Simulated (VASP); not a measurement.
# Bi2BrClO2 (P4mm) in VASP: single point with HSE06

Aim: the single point of Bi2BrClO2 with HSE06.

Program: VASP 6.6.1. These are calculated values, not measurements. Logs are shortened: lines on timing, memory, paths and dates and some standing lists are left out, and cuts for length are marked.

## Step 1: The cell of the first run

The structure is tetragonal, space group P4mm (No. 99). Conventional cell: a = 3.902 Å, b = 3.902 Å, c = 7.766 Å, α = 90.00°, β = 90.00°, γ = 90.00°. Within 3.2 Å of Bi (site symmetry 4mm) lie 4 O at 2.31 Å and 4 Br at 3.17 Å. Bi (site symmetry 4mm) has 4 O at 2.32 Å and 4 Cl at 3.06 Å within 3.1 Å. Br (site symmetry 4mm) has 6 Bi at 3.17 to 4.06 Å and 4 O at 3.41 Å and 4 Cl at 3.65 Å and 4 Br at 3.90 Å within 4.2 Å. Within 4.0 Å of Cl (site symmetry 4mm) lie 6 Bi at 3.06 to 3.95 Å and 4 O at 3.23 Å and 4 Br at 3.65 Å and 4 Cl at 3.90 Å. Within 3.1 Å of O (site symmetry 2mm) lie 4 Bi at 2.31 to 2.32 Å and 4 O at 2.76 Å.

## Step 2: Single point, HSE06

Contents of POSCAR:

```
Bi2BrClO2
1.0
    3.9023451320      0.0000000000      0.0000000000
    0.0000000000      3.9023451320      0.0000000000
    0.0000000000      0.0000000000      7.7658884282
Bi Br Cl O
2 1 1 2
Direct
    0.5000000000      0.5000000000      0.8444465021
    0.0000000000      0.0000000000      0.1662179569
    0.0000000000      0.0000000000      0.6437349171
    0.5000000000      0.5000000000      0.3363677969
    0.0000000000      0.5000000000      0.0046164135
    0.5000000000      0.0000000000      0.0046164135
```

Contents of INCAR.step1:

```
SYSTEM = Bi2BrClO2
PREC     = Accurate       ! precision mode
ENCUT    = 520            ! plane-wave cutoff, eV
EDIFF    = 1E-5           ! SCF threshold, eV
ISMEAR   = 0              ! smearing method
SIGMA    = 0.01           ! smearing width, eV
LREAL    = .False.        ! projectors in reciprocal space
LASPH    = .True.         ! aspherical terms in the spheres
NELM     = 100            ! most SCF steps
ALGO     = Normal         ! electronic algorithm
ISIF     = 2              ! what is computed and relaxed
LWAVE    = .True.         ! write WAVECAR
LCHARG   = .False.        ! write CHGCAR
GGA      = PE             ! functional
NBANDS   = 37             ! bands
KPAR     = 2
```

Contents of INCAR.step2:

```
SYSTEM = Bi2BrClO2
PREC     = Accurate       ! precision mode
ENCUT    = 520            ! plane-wave cutoff, eV
EDIFF    = 1E-7           ! SCF threshold, eV
ISMEAR   = 0              ! smearing method
SIGMA    = 0.01           ! smearing width, eV
LREAL    = .False.        ! projectors in reciprocal space
LASPH    = .True.         ! aspherical terms in the spheres
NELM     = 100            ! most SCF steps
ALGO     = Normal         ! electronic algorithm
ISIF     = 2              ! what is computed and relaxed
LWAVE    = .False.        ! write WAVECAR
LCHARG   = .False.        ! write CHGCAR
GGA      = PE             ! functional
LHFCALC  = .True.         ! exact exchange
HFSCREEN = 0.2079         ! screening, 1/A
PRECFOCK = Fast         
ISTART   = 1            
NBANDS   = 37             ! bands
KPAR     = 2
```

Contents of KPOINTS:

```
regular mesh
0
Gamma
  4 4 2
  0 0 0
```

Potentials or basis: VASP PAW PBE potentials, release 64 (Bi_d, Br, Cl, O).

Launch:

```sh
$ cat potpaw_PBE.64/Bi_d/POTCAR potpaw_PBE.64/Br/POTCAR potpaw_PBE.64/Cl/POTCAR potpaw_PBE.64/O/POTCAR > POTCAR
$ cp INCAR.step1 INCAR
$ mpirun -np 2 vasp_std > vasp.out
$ cp INCAR.step2 INCAR
$ mpirun -np 2 vasp_std > vasp.out
```

OUTCAR:

```text
SYSTEM = Bi2BrClO2
   PREC = Accurate
   ENCUT = 520
   EDIFF = 1E-7
   ISMEAR = 0
   LREAL = .False.
   LASPH = .True.
   NELM = 100
   ISIF = 2
   GGA = PE
   LHFCALC = .True.
   HFSCREEN = 0.2079
   PRECFOCK = Fast
   ISTART = 1

 ion  position               nearest neighbor table
   1  0.500  0.500  0.844-   5 2.31   6 2.31   6 2.31   5 2.31   3 3.17   3 3.17   3 3.17   3 3.17
                             2 3.72   2 3.72   2 3.72   2 3.72
   2  0.000  0.000  0.166-   5 2.32   6 2.32   5 2.32   6 2.32   4 3.06   4 3.06   4 3.06   4 3.06
                             1 3.72   1 3.72   1 3.72   1 3.72
   3  0.000  0.000  0.644-   1 3.17   1 3.17   1 3.17   1 3.17
   4  0.500  0.500  0.336-   2 3.06   2 3.06   2 3.06   2 3.06
   5  0.000  0.500  0.005-   1 2.31   1 2.31   2 2.32   2 2.32
   6  0.500  0.000  0.005-   1 2.31   1 2.31   2 2.32   2 2.32

  LATTYP: Found a simple tetragonal cell.
 ALAT       =     3.9023451320
 C/A-ratio  =     1.9900567903

  Lattice vectors:

 A1 = (   3.9023451320,   0.0000000000,   0.0000000000)
 A2 = (   0.0000000000,   3.9023451320,   0.0000000000)
 A3 = (   0.0000000000,   0.0000000000,   7.7658884282)

Analysis of symmetry for initial positions (statically):
=====================================================================
 Subroutine PRICEL returns:
 Original cell was already a primitive cell.

 Routine SETGRP: Setting up the symmetry group for a
 simple tetragonal supercell.

 Subroutine GETGRP returns: Found  8 space group operations
 (whereof  8 operations were pure point group operations)
 out of a pool of 16 trial point group operations.

The static configuration has the point symmetry C_4v.

Analysis of symmetry for dynamics (positions and initial velocities):
=====================================================================
 Subroutine PRICEL returns:
 Original cell was already a primitive cell.

 Routine SETGRP: Setting up the symmetry group for a
 simple tetragonal supercell.

 Subroutine GETGRP returns: Found  8 space group operations
 (whereof  8 operations were pure point group operations)
 out of a pool of 16 trial point group operations.

The dynamic configuration has the point symmetry C_4v.

 Subroutine INISYM returns: Found  8 space group operations
 (whereof  8 operations are pure point group operations),
 and found     1 'primitive' translations

----------------------------------------------------------------------------------------

                                     Primitive cell

  volume of cell :     118.2613

  direct lattice vectors                    reciprocal lattice vectors
     3.902345132  0.000000000  0.000000000     0.256256166  0.000000000  0.000000000
     0.000000000  3.902345132  0.000000000     0.000000000  0.256256166  0.000000000
     0.000000000  0.000000000  7.765888428     0.000000000  0.000000000  0.128768268

  length of vectors
     3.902345132  3.902345132  7.765888428     0.256256166  0.256256166  0.128768268

  position of ions in fractional coordinates (direct lattice)
     0.500000000  0.500000000  0.844446502
     0.000000000  0.000000000  0.166217957
     0.000000000  0.000000000  0.643734917
     0.500000000  0.500000000  0.336367797
     0.000000000  0.500000000  0.004616414
     0.500000000  0.000000000  0.004616414

  ion indices of the primitive-cell ions
   primitive index   ion index
                 1           1
                 2           2
                 3           3
                 4           4
                 5           5
                 6           6

----------------------------------------------------------------------------------------

 KPOINTS: regular mesh

Automatic generation of k-mesh.
 Grid dimensions read from file:
 generate k-points for:    4    4    2

 Generating k-lattice:

  Cartesian coordinates                     Fractional coordinates (reciprocal lattice)
     0.064064041  0.000000000  0.000000000     0.250000000  0.000000000  0.000000000
     0.000000000  0.064064041  0.000000000     0.000000000  0.250000000  0.000000000
     0.000000000  0.000000000  0.064384134     0.000000000  0.000000000  0.500000000

  Length of vectors
     0.064064041  0.064064041  0.064384134

  Shift w.r.t. Gamma in fractional coordinates (k-lattice)
     0.000000000  0.000000000  0.000000000

 Subroutine IBZKPT returns following result:
 ===========================================

 Found     12 irreducible k-points:

 Following reciprocal coordinates:
            Coordinates               Weight
  0.000000  0.000000  0.000000      1.000000
  0.250000  0.000000  0.000000      4.000000
  0.500000  0.000000  0.000000      2.000000
  0.250000  0.250000  0.000000      4.000000
  0.500000  0.250000  0.000000      4.000000
  0.500000  0.500000  0.000000      1.000000
  0.000000  0.000000  0.500000      1.000000
  0.250000  0.000000  0.500000      4.000000
  0.500000  0.000000  0.500000      2.000000
  0.250000  0.250000  0.500000      4.000000
  0.500000  0.250000  0.500000      4.000000
  0.500000  0.500000  0.500000      1.000000
   k-points           NKPTS =     12   k-points in BZ     NKDIM =     32   number of bands    NBANDS=     37
   number of dos      NEDOS =    301   number of ions     NIONS =      6
   total plane-waves  NPLWV =  54000
   dimension x,y,z NGX =    30 NGY =   30 NGZ =   60
   dimension x,y,z NGXF=    60 NGYF=   60 NGZF=  120
   ions per type =               2   1   1   2
   NGX,Y,Z   is equivalent  to a cutoff of  12.78, 12.78, 12.84 a.u.
   NGXF,Y,Z  is equivalent  to a cutoff of  25.56, 25.56, 25.69 a.u.
 SYSTEM =  Bi2BrClO2
   PREC   = accura    normal or accurate (medium, high low for compatibility)
   ISTART =      1    job   : 0-new  1-cont  2-samecut
   ICHARG =      0    charge: 1-file 2-atom 10-const
   ISPIN  =      1    spin polarized calculation?
   LNONCOLLINEAR =      F non collinear calculations
   LSORBIT =      F    spin-orbit coupling
   LASPH  =      T    aspherical Exc in radial PAW
   ENCUT  =  520.0 eV  38.22 Ry    6.18 a.u.   7.26  7.26 14.44*2*pi/ulx,y,z
   NELM   =    100;   NELMIN=  2; NELMDL=  0     # of ELM steps
   EDIFF  = 0.1E-06   stopping-criterion for ELM
   LREAL  =      F    real-space projection
   EDIFFG = 0.1E-05   stopping-criterion for IOM
   NSW    =      0    number of steps for IOM
   IBRION =     -1    ionic relax: 0-MD 1-quasi-New 2-CG
   NFREE  =      0    steps in history (QN), initial steepest desc. (CG)
   ISIF   =      2    stress and relaxation
   ISYM   =      3    0-nonsym 1-usesym 2-fastsym
   POTIM  = 0.5000    time-step for ionic-motion
   TEBEG  =    0.0;   TEEND  =   0.0 temperature during run
   PSTRESS=    0.0 pullay stress
   NELECT =      56.0000    total number of electrons
   NUPDOWN=      -1.0000    fix difference up-down
   EMIN   =  10.00;   EMAX   =-10.00  energy-range for DOS
   EFERMI =   0.00;   METHOD = LEGACY
   ISMEAR =     0;   SIGMA  =   0.01  broadening in eV -4-tet -1-fermi 0-gaus
   EFERMI_NEDOS =   21; number of points for ismear=-14 and -15
   IALGO  =     38    algorithm
   IMIX   =      1    mixing-type and parameters
     AMIX     =   0.40;   BMIX     =  1.00
     AMIX_MAG =   1.60;   BMIX_MAG =  1.00
  volume/ion in A,a.u.               =      19.71       133.01
  Fermi-wavevector in a.u.,A,eV,Ry     =   1.276018  2.411324 22.153291  1.628221
  Thomas-Fermi vector in A             =   2.408697
   LORBIT       =      0    0 simple, 1 ext, 2 COOP (PROOUT), +10 PAW based schemes
   GGA     = PE    functional components
   LHFCALC =     T    Hartree Fock is set to
   PRECFOCK=fast      Normal, Fast or Accurate (Low or Medium for compatibility)
   ENCUT4O =  -1.0   cutoff for four orbital integrals eV
   NKREDX  =     1    reduce k-point grid by
   NKREDY  =     1    reduce k-point grid by
   NKREDZ  =     1    reduce k-point grid by
   AEXX    =    0.2500 exact exchange contribution
   HFSCREEN=    0.2079 screening length (either q_TF or 0.3 A-1)
   HFSCREENC=   0.2079 screening length for correlation (either q_TF or 0.3 A-1)
   ENCUTFOCK=  -1.0 apply spherical cutoff to Coloumb kernel
   IVDW    =     0    specifies the selected vdW correction
   LEPSILON=     F    determine dielectric tensor
   LRPA    =     F    only Hartree local field effects (RPA)
 non-spin polarized calculation
 Gauss-broadening in eV      SIGMA  =   0.01
  energy-cutoff  :      520.00
  volume of cell :      118.26
 maximum number of plane-waves:      3226
 NGX is ok and might be reduce to    30
  NGX = 16; NGY = 16; NGZ = 32

 number of electron      55.9999987 magnetization

 Free energy of the ion-electron system (eV)
  ---------------------------------------------------
  ext. energy  EPLUGINS =         0.00000000
  ---------------------------------------------------
  free energy    TOTEN  =       -35.14171460 eV

  energy without entropy =      -35.14171460  energy(sigma->0) =      -35.14171460

 E-fermi :   3.8176     XC(G=0):  -8.3618

 val. band max:        3.7306844466   @ k =   0.5000   0.0000   0.5000
 cond. band min:       7.0488716806   @ k =   0.0000   0.0000   0.5000
 fundamental gap:      3.3181872340
 Fermi energy:         3.8176070545

 k-point     1 :       0.0000    0.0000    0.0000
  band No.  band energies     occupation
      1     -20.1599      2.00000
      2     -19.9270      2.00000
      3     -19.9270      2.00000
      4     -19.9135      2.00000
      5     -19.9024      2.00000
      6     -19.8543      2.00000
[... 29 lines left out ...]
     36      13.6405      0.00000
     37      13.6591      0.00000

 k-point     2 :       0.2500    0.0000    0.0000
  band No.  band energies     occupation
      1     -20.1413      2.00000
      2     -19.9613      2.00000
      3     -19.9222      2.00000
      4     -19.9026      2.00000
      5     -19.8858      2.00000
      6     -19.8741      2.00000
[... 29 lines left out ...]
     36      13.8760      0.00000
     37      14.6902      0.00000
[... 358 lines left out ...]
     36      14.7724      0.00000
     37      15.4919      0.00000

 k-point    12 :       0.5000    0.5000    0.5000
  band No.  band energies     occupation
      1     -20.1467      2.00000
      2     -20.1467      2.00000
      3     -19.9000      2.00000
      4     -19.8832      2.00000
      5     -19.8584      2.00000
      6     -19.8331      2.00000
[... 29 lines left out ...]
     36      15.7305      0.00000
     37      15.7465      0.00000

------------------------ aborting loop because EDIFF is reached ----------------------------------------

  FORCE on cell =-STRESS in cart. coord.  units (eV):
  Direction    XX          YY          ZZ          XY          YZ          ZX
  --------------------------------------------------------------------------------------
  -------------------------------------------------------------------------------------
  Total        0.2489919      0.2489919      0.6165159      0.0000000      0.0000000     -0.0000000
  in kB        3.3732871      3.3732871      8.3524211      0.0000000      0.0000000     -0.0000000
  external PRESSURE =       5.0329984 kB  Pullay stress =       0.0000000 kB

 VOLUME and BASIS-vectors are now :
 -----------------------------------------------------------------------------
  energy-cutoff  :      520.00
  volume of cell :      118.26
      direct lattice vectors                 reciprocal lattice vectors
     3.902345132  0.000000000  0.000000000     0.256256166  0.000000000  0.000000000
     0.000000000  3.902345132  0.000000000     0.000000000  0.256256166  0.000000000
     0.000000000  0.000000000  7.765888428     0.000000000  0.000000000  0.128768268

 POSITION                                       TOTAL-FORCE (eV/Angst)
 -----------------------------------------------------------------------------------
      1.95117      1.95117      6.55788        -0.000000      0.000000      0.120559
      0.00000      0.00000      1.29083         0.000000     -0.000000     -0.138307
      0.00000      0.00000      4.99917         0.000000     -0.000000      0.069807
      1.95117      1.95117      2.61219        -0.000000     -0.000000     -0.049312
      0.00000      1.95117      0.03585        -0.000000     -0.000000     -0.001373
      1.95117      0.00000      0.03585         0.000000     -0.000000     -0.001373
 -----------------------------------------------------------------------------------
    total drift:                               -0.000000     -0.000000     -0.003156

  FREE ENERGIE OF THE ION-ELECTRON SYSTEM (eV)
  ---------------------------------------------------
  free  energy   TOTEN  =       -35.1417145952 eV

  energy  without entropy=      -35.1417145952  energy(sigma->0) =      -35.14171460
```

Run time: 12 min. Hardware: 2 MPI ranks of Intel Xeon Platinum 8488C (Sapphire Rapids), shared host; peak memory 0.37 GiB.

What came out:

| Quantity | Value |
| --- | --- |
| Free energy | -35.1417 eV |
| Pressure | 0.5 GPa |
| Largest force | 0.138 eV/Å |
| Band gap on the k mesh | 3.32 eV (least direct gap 3.68 eV) |

Forces on the atoms (eV/Å):
```
Bi   0.000  0.000  0.121
Bi   0.000  0.000 -0.138
Br   0.000  0.000  0.070
Cl   0.000  0.000 -0.049
O    0.000  0.000 -0.001
O    0.000  0.000 -0.001
```

Stress tensor (GPa, compression positive):
```
0.34 0.00 0.00
0.00 0.34 0.00
0.00 0.00 0.84
```

Caveat: the PAW data sets were made with another functional, which shifts forces and pressure a little; spin-orbit coupling is left out, which moves the levels of the heavy elements. A k mesh can miss the band edges.
